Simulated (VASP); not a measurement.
# ThSb (Fm-3m) in VASP: single point with PBEsol

Aim: the single point of ThSb with PBEsol.

All numbers are computed with VASP 6.6.1; they aren't measurements. Logs are shortened: lines on timing, memory, paths and dates and some standing lists are left out, and cuts for length are marked.

### Step 1. The cell of the first run

The structure is cubic, space group Fm-3m (No. 225). Conventional cell: a = 6.318 Å, b = 6.318 Å, c = 6.318 Å, α = 90.00°, β = 90.00°, γ = 90.00°. Within 4.2 Å of Th (site symmetry m-3m) lie 6 Sb at 3.16 Å. Within 4.2 Å of Sb (site symmetry m-3m) lie 6 Th at 3.16 Å.

### Step 2. Single point, PBEsol

The input, INCAR:

```
SYSTEM = ThSb
PREC = Accurate
ENCUT = 500
EDIFF = 1E-6
ISMEAR = 1
SIGMA = 0.05
LREAL = .FALSE.
LASPH = .TRUE.
NELM = 200
ALGO = Normal
ISIF = 2
LWAVE = .FALSE.
LCHARG = .TRUE.
GGA = PS
LELF = .TRUE.
LVHAR = .TRUE.
NBANDS = 16
GGA_COMPAT = .FALSE.
LMAXMIX = 6
```

The input, KPOINTS:

```
Automatic mesh
0
G
  7 7 7
  0 0 0
```

The input, POSCAR:

```
ThSb
1.0
    0.0000000000      3.1590000000      3.1590000000
    3.1590000000      0.0000000000      3.1590000000
    3.1590000000      3.1590000000      0.0000000000
Th Sb
1 1
Direct
    0.0000000000      0.0000000000      0.0000000000
    0.5000000000      0.5000000000      0.5000000000
```

Potentials or basis: VASP PAW PBE potentials, release 64 (Th, Sb).

Command:

```
$ cat potpaw_PBE.64/Th/POTCAR potpaw_PBE.64/Sb/POTCAR > POTCAR
$ mpirun -np 1 vasp_std > vasp.out
```

OUTCAR:

```text
SYSTEM = ThSb
   PREC = Accurate
   ENCUT = 500
   EDIFF = 1E-6
   ISMEAR = 1
   LREAL = .FALSE.
   LASPH = .TRUE.
   NELM = 200
   ISIF = 2
   GGA = PS

 ion  position               nearest neighbor table
   1  0.000  0.000  0.000-   2 3.16   2 3.16   2 3.16   2 3.16   2 3.16   2 3.16
   2  0.500  0.500  0.500-   1 3.16   1 3.16   1 3.16   1 3.16   1 3.16   1 3.16

  LATTYP: Found a face centered cubic cell.
 ALAT       =     6.3180000000

  Lattice vectors:

 A1 = (   0.0000000000,   3.1590000000,   3.1590000000)
 A2 = (   3.1590000000,   0.0000000000,   3.1590000000)
 A3 = (   3.1590000000,   3.1590000000,   0.0000000000)

Analysis of symmetry for initial positions (statically):
=====================================================================
 Subroutine PRICEL returns:
 Original cell was already a primitive cell.

 Routine SETGRP: Setting up the symmetry group for a
 face centered cubic supercell.

 Subroutine GETGRP returns: Found 48 space group operations
 (whereof 48 operations were pure point group operations)
 out of a pool of 48 trial point group operations.

The static configuration has the point symmetry O_h .

Analysis of symmetry for dynamics (positions and initial velocities):
=====================================================================
 Subroutine PRICEL returns:
 Original cell was already a primitive cell.

 Routine SETGRP: Setting up the symmetry group for a
 face centered cubic supercell.

 Subroutine GETGRP returns: Found 48 space group operations
 (whereof 48 operations were pure point group operations)
 out of a pool of 48 trial point group operations.

The dynamic configuration has the point symmetry O_h .

 Subroutine INISYM returns: Found 48 space group operations
 (whereof 48 operations are pure point group operations),
 and found     1 'primitive' translations

----------------------------------------------------------------------------------------

                                     Primitive cell

  volume of cell :      63.0491

  direct lattice vectors                    reciprocal lattice vectors
     0.000000000  3.159000000  3.159000000    -0.158277936  0.158277936  0.158277936
     3.159000000  0.000000000  3.159000000     0.158277936 -0.158277936  0.158277936
     3.159000000  3.159000000  0.000000000     0.158277936  0.158277936 -0.158277936

  length of vectors
     4.467500644  4.467500644  4.467500644     0.274145427  0.274145427  0.274145427

  position of ions in fractional coordinates (direct lattice)
     0.000000000  0.000000000  0.000000000
     0.500000000  0.500000000  0.500000000

  ion indices of the primitive-cell ions
   primitive index   ion index
                 1           1
                 2           2

----------------------------------------------------------------------------------------

 KPOINTS: Automatic mesh

Automatic generation of k-mesh.
 Grid dimensions read from file:
 generate k-points for:    7    7    7

 Generating k-lattice:

  Cartesian coordinates                     Fractional coordinates (reciprocal lattice)
    -0.022611134  0.022611134  0.022611134     0.142857143  0.000000000  0.000000000
     0.022611134 -0.022611134  0.022611134     0.000000000  0.142857143  0.000000000
     0.022611134  0.022611134 -0.022611134     0.000000000  0.000000000  0.142857143

  Length of vectors
     0.039163632  0.039163632  0.039163632

  Shift w.r.t. Gamma in fractional coordinates (k-lattice)
     0.000000000  0.000000000  0.000000000

 Subroutine IBZKPT returns following result:
 ===========================================

 Found     20 irreducible k-points:

 Following reciprocal coordinates:
            Coordinates               Weight
  0.000000  0.000000  0.000000      1.000000
  0.142857  0.000000  0.000000      8.000000
  0.285714  0.000000  0.000000      8.000000
  0.428571  0.000000  0.000000      8.000000
  0.142857  0.142857  0.000000      6.000000
  0.285714  0.142857  0.000000     24.000000
[... 12 lines left out ...]
 -0.428571  0.428571  0.142857     24.000000
 -0.285714  0.428571  0.142857     24.000000
   k-points           NKPTS =     20   k-points in BZ     NKDIM =     20   number of bands    NBANDS=     16
   number of dos      NEDOS =    301   number of ions     NIONS =      2
   total plane-waves  NPLWV =  46656
   dimension x,y,z NGX =    36 NGY =   36 NGZ =   36
   dimension x,y,z NGXF=    72 NGYF=   72 NGZF=   72
   ions per type =               1   1
   NGX,Y,Z   is equivalent  to a cutoff of  13.40, 13.40, 13.40 a.u.
   NGXF,Y,Z  is equivalent  to a cutoff of  26.79, 26.79, 26.79 a.u.
 SYSTEM =  ThSb
   PREC   = accura    normal or accurate (medium, high low for compatibility)
   ISTART =      0    job   : 0-new  1-cont  2-samecut
   ICHARG =      2    charge: 1-file 2-atom 10-const
   ISPIN  =      1    spin polarized calculation?
   LNONCOLLINEAR =      F non collinear calculations
   LSORBIT =      F    spin-orbit coupling
   LASPH  =      T    aspherical Exc in radial PAW
   ENCUT  =  500.0 eV  36.75 Ry    6.06 a.u.   8.15  8.15  8.15*2*pi/ulx,y,z
   NELM   =    200;   NELMIN=  2; NELMDL= -5     # of ELM steps
   EDIFF  = 0.1E-05   stopping-criterion for ELM
   LREAL  =      F    real-space projection
   EDIFFG = 0.1E-04   stopping-criterion for IOM
   NSW    =      0    number of steps for IOM
   IBRION =     -1    ionic relax: 0-MD 1-quasi-New 2-CG
   NFREE  =      0    steps in history (QN), initial steepest desc. (CG)
   ISIF   =      2    stress and relaxation
   ISYM   =      2    0-nonsym 1-usesym 2-fastsym
   POTIM  = 0.5000    time-step for ionic-motion
   TEBEG  =    0.0;   TEEND  =   0.0 temperature during run
   PSTRESS=    0.0 pullay stress
   NELECT =      17.0000    total number of electrons
   NUPDOWN=      -1.0000    fix difference up-down
   EMIN   =  10.00;   EMAX   =-10.00  energy-range for DOS
   EFERMI =   0.00;   METHOD = LEGACY
   ISMEAR =     1;   SIGMA  =   0.05  broadening in eV -4-tet -1-fermi 0-gaus
   EFERMI_NEDOS =   21; number of points for ismear=-14 and -15
   IALGO  =     38    algorithm
   IMIX   =      4    mixing-type and parameters
     AMIX     =   0.40;   BMIX     =  1.00
     AMIX_MAG =   1.60;   BMIX_MAG =  1.00
  volume/ion in A,a.u.               =      31.52       212.74
  Fermi-wavevector in a.u.,A,eV,Ry     =   1.057625  1.998621 15.219064  1.118570
  Thomas-Fermi vector in A             =   2.192904
   LORBIT       =      0    0 simple, 1 ext, 2 COOP (PROOUT), +10 PAW based schemes
   GGA     = PS    functional components
   LHFCALC =     F    Hartree Fock is set to
   AEXX    =    0.0000 exact exchange contribution
   IVDW    =     0    specifies the selected vdW correction
   LEPSILON=     F    determine dielectric tensor
   LRPA    =     F    only Hartree local field effects (RPA)
 non-spin polarized calculation
 Methfessel and Paxton  Order N= 1 SIGMA  =   0.05
  energy-cutoff  :      500.00
  volume of cell :       63.05
 maximum number of plane-waves:      1639
 NGX is ok and might be reduce to    36
   NGX = 17   NGY = 17   NGZ = 17

 number of electron      17.0000000 magnetization

 Free energy of the ion-electron system (eV)
  ---------------------------------------------------
  ext. energy  EPLUGINS =         0.00000000
  ---------------------------------------------------
  free energy    TOTEN  =       -14.46332811 eV

  energy without entropy =      -14.46259198  energy(sigma->0) =      -14.46308274

 E-fermi :   7.5000     XC(G=0): -10.2855

 val. band max:        7.4425262551   @ k =   0.1429   0.0000   0.0000
 cond. band min:       7.5045571099   @ k =   0.4286   0.1429   0.0000
 fundamental gap:      0.0620308548
 Fermi energy:         7.5000249028

 k-point     1 :       0.0000    0.0000    0.0000
  band No.  band energies     occupation
      1     -32.7559      2.00000
      2     -10.5464      2.00000
      3     -10.5464      2.00000
      4     -10.5464      2.00000
      5      -2.9671      2.00000
      6       6.3336      2.00000
[... 8 lines left out ...]
     15       9.5249      0.00000
     16       9.5249      0.00000

 k-point     2 :       0.1429    0.0000    0.0000
  band No.  band energies     occupation
      1     -32.7533      2.00000
      2     -10.6466      2.00000
      3     -10.5498      2.00000
      4     -10.5498      2.00000
      5      -2.6656      2.00000
      6       5.3186      2.00000
[... 8 lines left out ...]
     15       9.5334      0.00000
     16       9.5705      0.00000

 k-point     3 :       0.2857    0.0000    0.0000
  band No.  band energies     occupation
      1     -32.7476      2.00000
      2     -10.8565      2.00000
      3     -10.5575      2.00000
      4     -10.5575      2.00000
      5      -1.9186      2.00000
      6       3.7893      2.00000
[... 8 lines left out ...]
     15       9.5459      0.00000
     16       9.7019      0.00000

 k-point     4 :       0.4286    0.0000    0.0000
  band No.  band energies     occupation
      1     -32.7430      2.00000
      2     -11.0119      2.00000
      3     -10.5635      2.00000
      4     -10.5635      2.00000
      5      -1.1707      2.00000
      6       2.6802      2.00000
[... 8 lines left out ...]
     15       9.5576      0.00000
     16       9.8944      0.00000

 k-point     5 :       0.1429    0.1429    0.0000
  band No.  band energies     occupation
      1     -32.7525      2.00000
      2     -10.6329      2.00000
      3     -10.5734      2.00000
      4     -10.5734      2.00000
      5      -2.6007      2.00000
      6       4.7686      2.00000
[... 8 lines left out ...]
     15       9.5351      0.00000
     16       9.5899      0.00000

 k-point     6 :       0.2857    0.1429    0.0000
  band No.  band energies     occupation
      1     -32.7477      2.00000
      2     -10.7861      2.00000
      3     -10.5939      2.00000
      4     -10.5808      2.00000
      5      -2.1092      2.00000
      6       3.9144      2.00000
[... 8 lines left out ...]
     15       9.5269      0.00000
     16       9.6987      0.00000

 k-point     7 :       0.4286    0.1429    0.0000
  band No.  band energies     occupation
      1     -32.7427      2.00000
      2     -10.9454      2.00000
      3     -10.6021      2.00000
      4     -10.5958      2.00000
      5      -1.4973      2.00000
      6       3.1839      2.00000
[... 8 lines left out ...]
     15       9.5017      0.00000
     16       9.8999      0.00000

 k-point     8 :      -0.4286    0.1429    0.0000
  band No.  band energies     occupation
      1     -32.7412      2.00000
      2     -10.9918      2.00000
      3     -10.6291      2.00000
      4     -10.5778      2.00000
      5      -1.2345      2.00000
      6       2.8462      2.00000
[... 8 lines left out ...]
     15       9.4851      0.00000
     16      10.0581      0.00000

 k-point     9 :      -0.2857    0.1429    0.0000
  band No.  band energies     occupation
      1     -32.7443      2.00000
      2     -10.9012      2.00000
      3     -10.6360      2.00000
      4     -10.5534      2.00000
      5      -1.6092      2.00000
      6       3.2906      2.00000
[... 8 lines left out ...]
     15       9.4933      0.00000
     16       9.8348      0.00000
[... 96 lines left out ...]
 k-point    15 :       0.4286    0.4286    0.0000
  band No.  band energies     occupation
      1     -32.7380      2.00000
      2     -10.8934      2.00000
      3     -10.6840      2.00000
      4     -10.6840      2.00000
      5      -2.1566      2.00000
      6       4.7989      2.00000
[... 8 lines left out ...]
     15       9.5718      0.00000
     16      10.2076      0.00000

 k-point    16 :      -0.4286    0.4286    0.0000
  band No.  band energies     occupation
      1     -32.7371      2.00000
      2     -10.8854      2.00000
      3     -10.7356      2.00000
      4     -10.6744      2.00000
      5      -2.0476      2.00000
      6       5.0194      2.00000
[... 8 lines left out ...]
     15       9.4887      0.00000
     16       9.9981      0.00000

 k-point    17 :       0.4286    0.2857    0.1429
  band No.  band energies     occupation
      1     -32.7433      2.00000
      2     -10.8567      2.00000
      3     -10.6703      2.00000
      4     -10.5895      2.00000
      5      -1.7901      2.00000
      6       3.5836      2.00000
[... 8 lines left out ...]
     15       9.4818      0.00000
     16       9.8902      0.00000

 k-point    18 :      -0.4286    0.2857    0.1429
  band No.  band energies     occupation
      1     -32.7397      2.00000
      2     -10.9148      2.00000
      3     -10.7079      2.00000
      4     -10.6160      2.00000
      5      -1.5358      2.00000
      6       3.4416      2.00000
[... 8 lines left out ...]
     15       9.4367      0.00000
     16      10.1208      0.00000

 k-point    19 :      -0.4286    0.4286    0.1429
  band No.  band energies     occupation
      1     -32.7379      2.00000
      2     -10.8726      2.00000
      3     -10.7243      2.00000
      4     -10.6832      2.00000
      5      -1.8934      2.00000
      6       4.4380      2.00000
[... 8 lines left out ...]
     15       9.4278      0.00000
     16      10.2721      0.00000

 k-point    20 :      -0.2857    0.4286    0.1429
  band No.  band energies     occupation
      1     -32.7376      2.00000
      2     -10.8167      2.00000
      3     -10.8141      2.00000
      4     -10.6695      2.00000
      5      -1.7160      2.00000
      6       4.0248      2.00000
[... 8 lines left out ...]
     15       9.4345      0.00000
     16      10.0936      0.00000

------------------------ aborting loop because EDIFF is reached ----------------------------------------

  FORCE on cell =-STRESS in cart. coord.  units (eV):
  Direction    XX          YY          ZZ          XY          YZ          ZX
  --------------------------------------------------------------------------------------
  -------------------------------------------------------------------------------------
  Total       -0.3234711     -0.3234711     -0.3234711      0.0000000      0.0000000      0.0000000
  in kB       -8.2199134     -8.2199134     -8.2199134      0.0000000      0.0000000      0.0000000
  external PRESSURE =      -8.2199134 kB  Pullay stress =       0.0000000 kB

 VOLUME and BASIS-vectors are now :
 -----------------------------------------------------------------------------
  energy-cutoff  :      500.00
  volume of cell :       63.05
      direct lattice vectors                 reciprocal lattice vectors
     0.000000000  3.159000000  3.159000000    -0.158277936  0.158277936  0.158277936
     3.159000000  0.000000000  3.159000000     0.158277936 -0.158277936  0.158277936
     3.159000000  3.159000000  0.000000000     0.158277936  0.158277936 -0.158277936

 POSITION                                       TOTAL-FORCE (eV/Angst)
 -----------------------------------------------------------------------------------
      0.00000      0.00000      0.00000         0.000000      0.000000     -0.000000
      3.15900      3.15900      3.15900         0.000000      0.000000      0.000000
 -----------------------------------------------------------------------------------
    total drift:                               -0.000000      0.000000      0.000000

  FREE ENERGIE OF THE ION-ELECTRON SYSTEM (eV)
  ---------------------------------------------------
  free  energy   TOTEN  =       -14.4633281137 eV

  energy  without entropy=      -14.4625919796  energy(sigma->0) =      -14.46308274
```

It took 36 s on 1 thread of Intel Xeon Platinum 8259CL at 2.50GHz (Skylake/Cascade Lake), shared host; peak memory 0.22 GiB.

What came out:

| Property | Result |
| --- | --- |
| Free energy | -14.4633 eV |
| Pressure | -0.8 GPa |
| Band gap on the k mesh | zero (an odd number of electrons rules out a gap without spin polarisation) |

Caveat: the PAW data sets were made with another functional, which shifts forces and pressure a little; spin-orbit coupling is left out, which moves the levels of the heavy elements.

The gap in the log of VASP goes by the Fermi energy; the results here count the filled bands.